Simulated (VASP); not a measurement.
# BePd (P4/mmm) in VASP: notebook, part 2 of 3

VASP 6.6.1.

## (3) Single point, r2SCAN (strain -0.015 along x and y, +0.030 along z)

POSCAR reads:

```
BePd
1.0
    2.7708050000      0.0000000000      0.0000000000
    0.0000000000      2.7708050000      0.0000000000
    0.0000000000      0.0000000000      2.8973900000
Be Pd
1 1
Direct
    0.0000000000      0.0000000000      0.0000000000
    0.5000000000      0.5000000000      0.5000000000
```

INCAR.step1 reads:

```
SYSTEM = BePd
  ALGO = Normal
  EDIFF = 1E-4
  ENCUT = 520
  GGA = PE
  ISMEAR = 0
  LASPH = .TRUE.
  LCHARG = .FALSE.
  LREAL = .FALSE.
  LWAVE = .TRUE.
  NBANDS = 13
  NELM = 100
  PREC = Accurate
  SIGMA = 0.15
```

INCAR.step2 reads:

```
SYSTEM = BePd
  ALGO = Normal
  EDIFF = 1E-7
  ENCUT = 520
  ISIF = 2
  ISMEAR = 0
  ISTART = 1
  LASPH = .TRUE.
  LCHARG = .FALSE.
  LMIXTAU = .TRUE.
  LREAL = .FALSE.
  LWAVE = .FALSE.
  METAGGA = R2SCAN
  NBANDS = 13
  NELM = 100
  PREC = Accurate
  SIGMA = 0.15
```

KPOINTS reads:

```
k-points
0
G
  16 16 16
  0 0 0
```

Potentials or basis: VASP PAW PBE potentials, release 64 (Be, Pd).

The run is started by

```sh
cat potpaw_PBE.64/Be/POTCAR potpaw_PBE.64/Pd/POTCAR > POTCAR
cp INCAR.step1 INCAR
mpirun -np 1 vasp_std > vasp.out
cp INCAR.step2 INCAR
mpirun -np 1 vasp_std > vasp.out
```

OUTCAR:

```text
SYSTEM = BePd
   EDIFF = 1E-7
   ENCUT = 520
   ISIF = 2
   ISMEAR = 0
   ISTART = 1
   LASPH = .TRUE.
   LREAL = .FALSE.
   METAGGA = R2SCAN
   NELM = 100
   PREC = Accurate

 ion  position               nearest neighbor table
   1  0.000  0.000  0.000-   2 2.44   2 2.44   2 2.44   2 2.44   2 2.44   2 2.44   2 2.44   2 2.44

   2  0.500  0.500  0.500-   1 2.44   1 2.44   1 2.44   1 2.44   1 2.44   1 2.44   1 2.44   1 2.44

  LATTYP: Found a simple tetragonal cell.
 ALAT       =     2.7708050000
 C/A-ratio  =     1.0456852792

  Lattice vectors:

 A1 = (   2.7708050000,   0.0000000000,   0.0000000000)
 A2 = (   0.0000000000,   2.7708050000,   0.0000000000)
 A3 = (   0.0000000000,   0.0000000000,   2.8973900000)

Analysis of symmetry for initial positions (statically):
=====================================================================
 Subroutine PRICEL returns:
 Original cell was already a primitive cell.

 Routine SETGRP: Setting up the symmetry group for a
 simple tetragonal supercell.

 Subroutine GETGRP returns: Found 16 space group operations
 (whereof 16 operations were pure point group operations)
 out of a pool of 16 trial point group operations.

The static configuration has the point symmetry D_4h.

Analysis of symmetry for dynamics (positions and initial velocities):
=====================================================================
 Subroutine PRICEL returns:
 Original cell was already a primitive cell.

 Routine SETGRP: Setting up the symmetry group for a
 simple tetragonal supercell.

 Subroutine GETGRP returns: Found 16 space group operations
 (whereof 16 operations were pure point group operations)
 out of a pool of 16 trial point group operations.

The dynamic configuration has the point symmetry D_4h.

 Subroutine INISYM returns: Found 16 space group operations
 (whereof 16 operations are pure point group operations),
 and found     1 'primitive' translations

----------------------------------------------------------------------------------------

                                     Primitive cell

  volume of cell :      22.2443

  direct lattice vectors                    reciprocal lattice vectors
     2.770805000  0.000000000  0.000000000     0.360905946  0.000000000  0.000000000
     0.000000000  2.770805000  0.000000000     0.000000000  0.360905946  0.000000000
     0.000000000  0.000000000  2.897390000     0.000000000  0.000000000  0.345138211

  length of vectors
     2.770805000  2.770805000  2.897390000     0.360905946  0.360905946  0.345138211

  position of ions in fractional coordinates (direct lattice)
     0.000000000  0.000000000  0.000000000
     0.500000000  0.500000000  0.500000000

  ion indices of the primitive-cell ions
   primitive index   ion index
                 1           1
                 2           2

----------------------------------------------------------------------------------------

 KPOINTS: k-points

Automatic generation of k-mesh.
 Grid dimensions read from file:
 generate k-points for:   16   16   16

 Generating k-lattice:

  Cartesian coordinates                     Fractional coordinates (reciprocal lattice)
     0.022556622  0.000000000  0.000000000     0.062500000  0.000000000  0.000000000
[... 42 lines left out ...]
   number of dos      NEDOS =    301   number of ions     NIONS =      2
   total plane-waves  NPLWV =  13824
   dimension x,y,z NGX =    24 NGY =   24 NGZ =   24
   dimension x,y,z NGXF=    48 NGYF=   48 NGZF=   48
   ions per type =               1   1
   NGX,Y,Z   is equivalent  to a cutoff of  14.40, 14.40, 13.77 a.u.
   NGXF,Y,Z  is equivalent  to a cutoff of  28.80, 28.80, 27.54 a.u.
 SYSTEM =  BePd
   PREC   = accura    normal or accurate (medium, high low for compatibility)
   ISTART =      1    job   : 0-new  1-cont  2-samecut
   ICHARG =      0    charge: 1-file 2-atom 10-const
   ISPIN  =      1    spin polarized calculation?
   LNONCOLLINEAR =      F non collinear calculations
   LSORBIT =      F    spin-orbit coupling
   LASPH  =      T    aspherical Exc in radial PAW
   ENCUT  =  520.0 eV  38.22 Ry    6.18 a.u.   5.15  5.15  5.39*2*pi/ulx,y,z
   NELM   =    100;   NELMIN=  2; NELMDL=  0     # of ELM steps
   EDIFF  = 0.1E-06   stopping-criterion for ELM
   LREAL  =      F    real-space projection
   EDIFFG = 0.1E-05   stopping-criterion for IOM
   NSW    =      0    number of steps for IOM
   IBRION =     -1    ionic relax: 0-MD 1-quasi-New 2-CG
   NFREE  =      0    steps in history (QN), initial steepest desc. (CG)
   ISIF   =      2    stress and relaxation
   ISYM   =      2    0-nonsym 1-usesym 2-fastsym
   POTIM  = 0.5000    time-step for ionic-motion
   TEBEG  =    0.0;   TEEND  =   0.0 temperature during run
   PSTRESS=    0.0 pullay stress
   NELECT =      12.0000    total number of electrons
   NUPDOWN=      -1.0000    fix difference up-down
   EMIN   =  10.00;   EMAX   =-10.00  energy-range for DOS
   EFERMI =   0.00;   METHOD = LEGACY
   ISMEAR =     0;   SIGMA  =   0.15  broadening in eV -4-tet -1-fermi 0-gaus
   EFERMI_NEDOS =   21; number of points for ismear=-14 and -15
   IALGO  =     38    algorithm
   IMIX   =      4    mixing-type and parameters
     AMIX     =   0.40;   BMIX     =  1.00
     AMIX_MAG =   1.60;   BMIX_MAG =  1.00
  volume/ion in A,a.u.               =      11.12        75.06
  Fermi-wavevector in a.u.,A,eV,Ry     =   1.332689  2.518418 24.164778  1.776061
  Thomas-Fermi vector in A             =   2.461605
   LORBIT       =      0    0 simple, 1 ext, 2 COOP (PROOUT), +10 PAW based schemes
   METAGGA = R2SCAN    functional components
   LHFCALC =     F    Hartree Fock is set to
   AEXX    =    0.0000 exact exchange contribution
   IVDW    =     0    specifies the selected vdW correction
   LEPSILON=     F    determine dielectric tensor
   LRPA    =     F    only Hartree local field effects (RPA)
 non-spin polarized calculation
 Gauss-broadening in eV      SIGMA  =   0.15
  energy-cutoff  :      520.00
  volume of cell :       22.24
 maximum number of plane-waves:       616
 NGX is ok and might be reduce to    24
   NGX = 11   NGY = 11   NGZ = 11

 number of electron      12.0000001 magnetization

 Free energy of the ion-electron system (eV)
  ---------------------------------------------------
  ext. energy  EPLUGINS =         0.00000000
  ---------------------------------------------------
  free energy    TOTEN  =       -28.46264479 eV

  energy without entropy =      -28.45670482  energy(sigma->0) =      -28.45967480

 E-fermi :   9.8096     XC(G=0): -13.4583

 val. band max:        9.8095194962   @ k =   0.4375   0.3750   0.0000
 cond. band min:       9.8135367241   @ k =   0.5000   0.3125   0.0625
 fundamental gap:      0.0040172279
 Fermi energy:         9.8095534016

 k-point     1 :       0.0000    0.0000    0.0000
  band No.  band energies     occupation
      1      -0.4157      2.00000
      2       3.9343      2.00000
      3       4.0497      2.00000
      4       7.3127      2.00000
      5       7.3127      2.00000
      6       7.5015      2.00000
      7      14.7984      0.00000
      8      16.2095      0.00000
      9      16.2095      0.00000
     10      24.2147      0.00000
     11      24.8575      0.00000
     12      28.0054      0.00000
     13      30.8230      0.00000
[... 354 lines left out ...]
  band No.  band energies     occupation
      1       2.9200      2.00000
      2       4.2730      2.00000
      3       4.8128      2.00000
      4       5.5410      2.00000
      5       6.5420      2.00000
      6       7.2532      2.00000
      7      10.0445      0.02675
      8      19.3113      0.00000
      9      20.2814      0.00000
     10      22.8490      0.00000
     11      23.4908      0.00000
     12      25.0872      0.00000
     13      27.4539      0.00000

 [... further k-points ...]

------------------------ aborting loop because EDIFF is reached ----------------------------------------

  FORCE on cell =-STRESS in cart. coord.  units (eV):
  Direction    XX          YY          ZZ          XY          YZ          ZX
  --------------------------------------------------------------------------------------
  -------------------------------------------------------------------------------------
  Total        0.1526322      0.1526322      0.0114234      0.0000000     -0.0000000      0.0000000
  in kB       10.9935499     10.9935499      0.8227860      0.0000000     -0.0000000      0.0000000
  external PRESSURE =       7.6032953 kB  Pullay stress =       0.0000000 kB

 VOLUME and BASIS-vectors are now :
 -----------------------------------------------------------------------------
  energy-cutoff  :      520.00
  volume of cell :       22.24
      direct lattice vectors                 reciprocal lattice vectors
     2.770805000  0.000000000  0.000000000     0.360905946  0.000000000  0.000000000
     0.000000000  2.770805000  0.000000000     0.000000000  0.360905946  0.000000000
     0.000000000  0.000000000  2.897390000     0.000000000  0.000000000  0.345138211

 POSITION                                       TOTAL-FORCE (eV/Angst)
 -----------------------------------------------------------------------------------
      0.00000      0.00000      0.00000         0.000000      0.000000      0.000000
      1.38540      1.38540      1.44870         0.000000      0.000000      0.000000
 -----------------------------------------------------------------------------------
    total drift:                                0.000000     -0.000000     -0.000000

  FREE ENERGIE OF THE ION-ELECTRON SYSTEM (eV)
  ---------------------------------------------------
  free  energy   TOTEN  =       -28.4626447893 eV

  energy  without entropy=      -28.4567048158  energy(sigma->0) =      -28.45967480
```

It took 9.8 min on 1 thread of Oxide Virtual Turin-like, shared host; peak memory 0.21 GiB.

Results:

| Item | Value |
| --- | --- |
| Free energy | -28.4626 eV |
| Pressure | 0.8 GPa |
| Band gap on the k mesh | zero (bands 6 and 7 overlap by 6.61 eV) |

Stress tensor (GPa, compression positive):
```
1.10 0.00 0.00
0.00 1.10 0.00
0.00 0.00 0.08
```

Levels at points of the mesh, in eV from the Fermi level:
```tsv
k point	band 4	band 5	band 6	band 7	band 8	band 9
(0.00, 0.00, 0.00)	-2.50	-2.50	-2.31	4.99	6.40	6.40
(0.50, 0.00, 0.00)	-4.36	-3.93	-2.33	0.26	10.70	11.44
(0.50, 0.50, 0.00)	-3.71	-1.72	-1.72	-1.17	6.29	6.64
(0.00, 0.00, 0.50)	-3.85	-3.85	-2.20	-0.46	11.23	11.23
(0.50, 0.00, 0.50)	-3.30	-2.12	-1.90	-1.42	5.66	6.19
(0.50, 0.50, 0.50)	-1.39	-1.11	5.19	5.94	6.00	6.00
```

Caveat: the cell differs from its parent crystal (strain -0.015 along x and y, +0.030 along z); the PAW data sets were made with another functional, which shifts forces and pressure a little.

## (4) Single point, r2SCAN (strain +0.015 along x and y, -0.030 along z)

POSCAR reads:

```
BePd
1.0
    2.8551950000      0.0000000000      0.0000000000
    0.0000000000      2.8551950000      0.0000000000
    0.0000000000      0.0000000000      2.7286100000
Be Pd
1 1
Direct
    0.0000000000      0.0000000000      0.0000000000
    0.5000000000      0.5000000000      0.5000000000
```

INCAR.step1 reads:

```
PREC = Accurate ; ENCUT = 520
ISMEAR = 0 ; SIGMA = 0.15
LREAL = False ; LASPH = True
NELM = 100 ; NBANDS = 13
GGA = PE ; ALGO = Normal
EDIFF = 1E-4 ; LWAVE = True
LCHARG = False
```

INCAR.step2 reads:

```
PREC = Accurate ; ENCUT = 520
EDIFF = 1E-6 ; ISMEAR = 0
SIGMA = 0.15 ; LREAL = False
LASPH = True ; NELM = 100
ALGO = Normal ; ISIF = 2
LWAVE = False ; LCHARG = True
METAGGA = R2SCAN ; LMIXTAU = True
LELF = True ; LVHAR = True
NBANDS = 13 ; ISTART = 1
```

KPOINTS reads:

```
Automatic mesh
0
Gamma
  16 16 16
```

The run is started by

```sh
cat potpaw_PBE.64/Be/POTCAR potpaw_PBE.64/Pd/POTCAR > POTCAR
cp INCAR.step1 INCAR
mpirun -np 1 vasp_std > vasp.out
cp INCAR.step2 INCAR
mpirun -np 1 vasp_std > vasp.out
```

Wall time 6.8 min (1 thread of Oxide Virtual Turin-like, shared host); peak memory 0.21 GiB.

Results (log left out):

```
Free energy            : -28.4537 eV
Pressure               : 1.0 GPa
Band gap on the k mesh : zero (bands 6 and 7 overlap by 6.68 eV)
```

Stress tensor (GPa, compression positive):
```
-1.17  0.00  0.00
 0.00 -1.17  0.00
 0.00  0.00  5.22
```

Levels at points of the mesh, in eV from the Fermi level:
| k point | band 4 | band 5 | band 6 | band 7 | band 8 | band 9 |
| --- | --- | --- | --- | --- | --- | --- |
| (0.00, 0.00, 0.00) | -2.56 | -2.34 | -2.34 | 5.45 | 5.45 | 6.92 |
| (0.50, 0.00, 0.00) | -4.15 | -3.70 | -2.21 | -0.20 | 10.79 | 11.61 |
| (0.50, 0.50, 0.00) | -3.24 | -2.10 | -2.10 | -1.48 | 5.42 | 6.05 |
| (0.00, 0.00, 0.50) | -4.22 | -4.22 | -2.37 | 0.53 | 11.02 | 11.02 |
| (0.50, 0.00, 0.50) | -3.50 | -1.93 | -1.67 | -1.23 | 6.12 | 6.52 |
| (0.50, 0.50, 0.50) | -1.38 | -1.09 | 5.20 | 5.97 | 5.97 | 6.06 |

Caveat: the cell differs from its parent crystal (strain +0.015 along x and y, -0.030 along z); the stress differs along the axes, from -1 to 5 GPa; the PAW data sets were made with another functional, which shifts forces and pressure a little.

[end of part 2 of 3]

The gap in the log of VASP goes by the Fermi energy; the results here count the filled bands.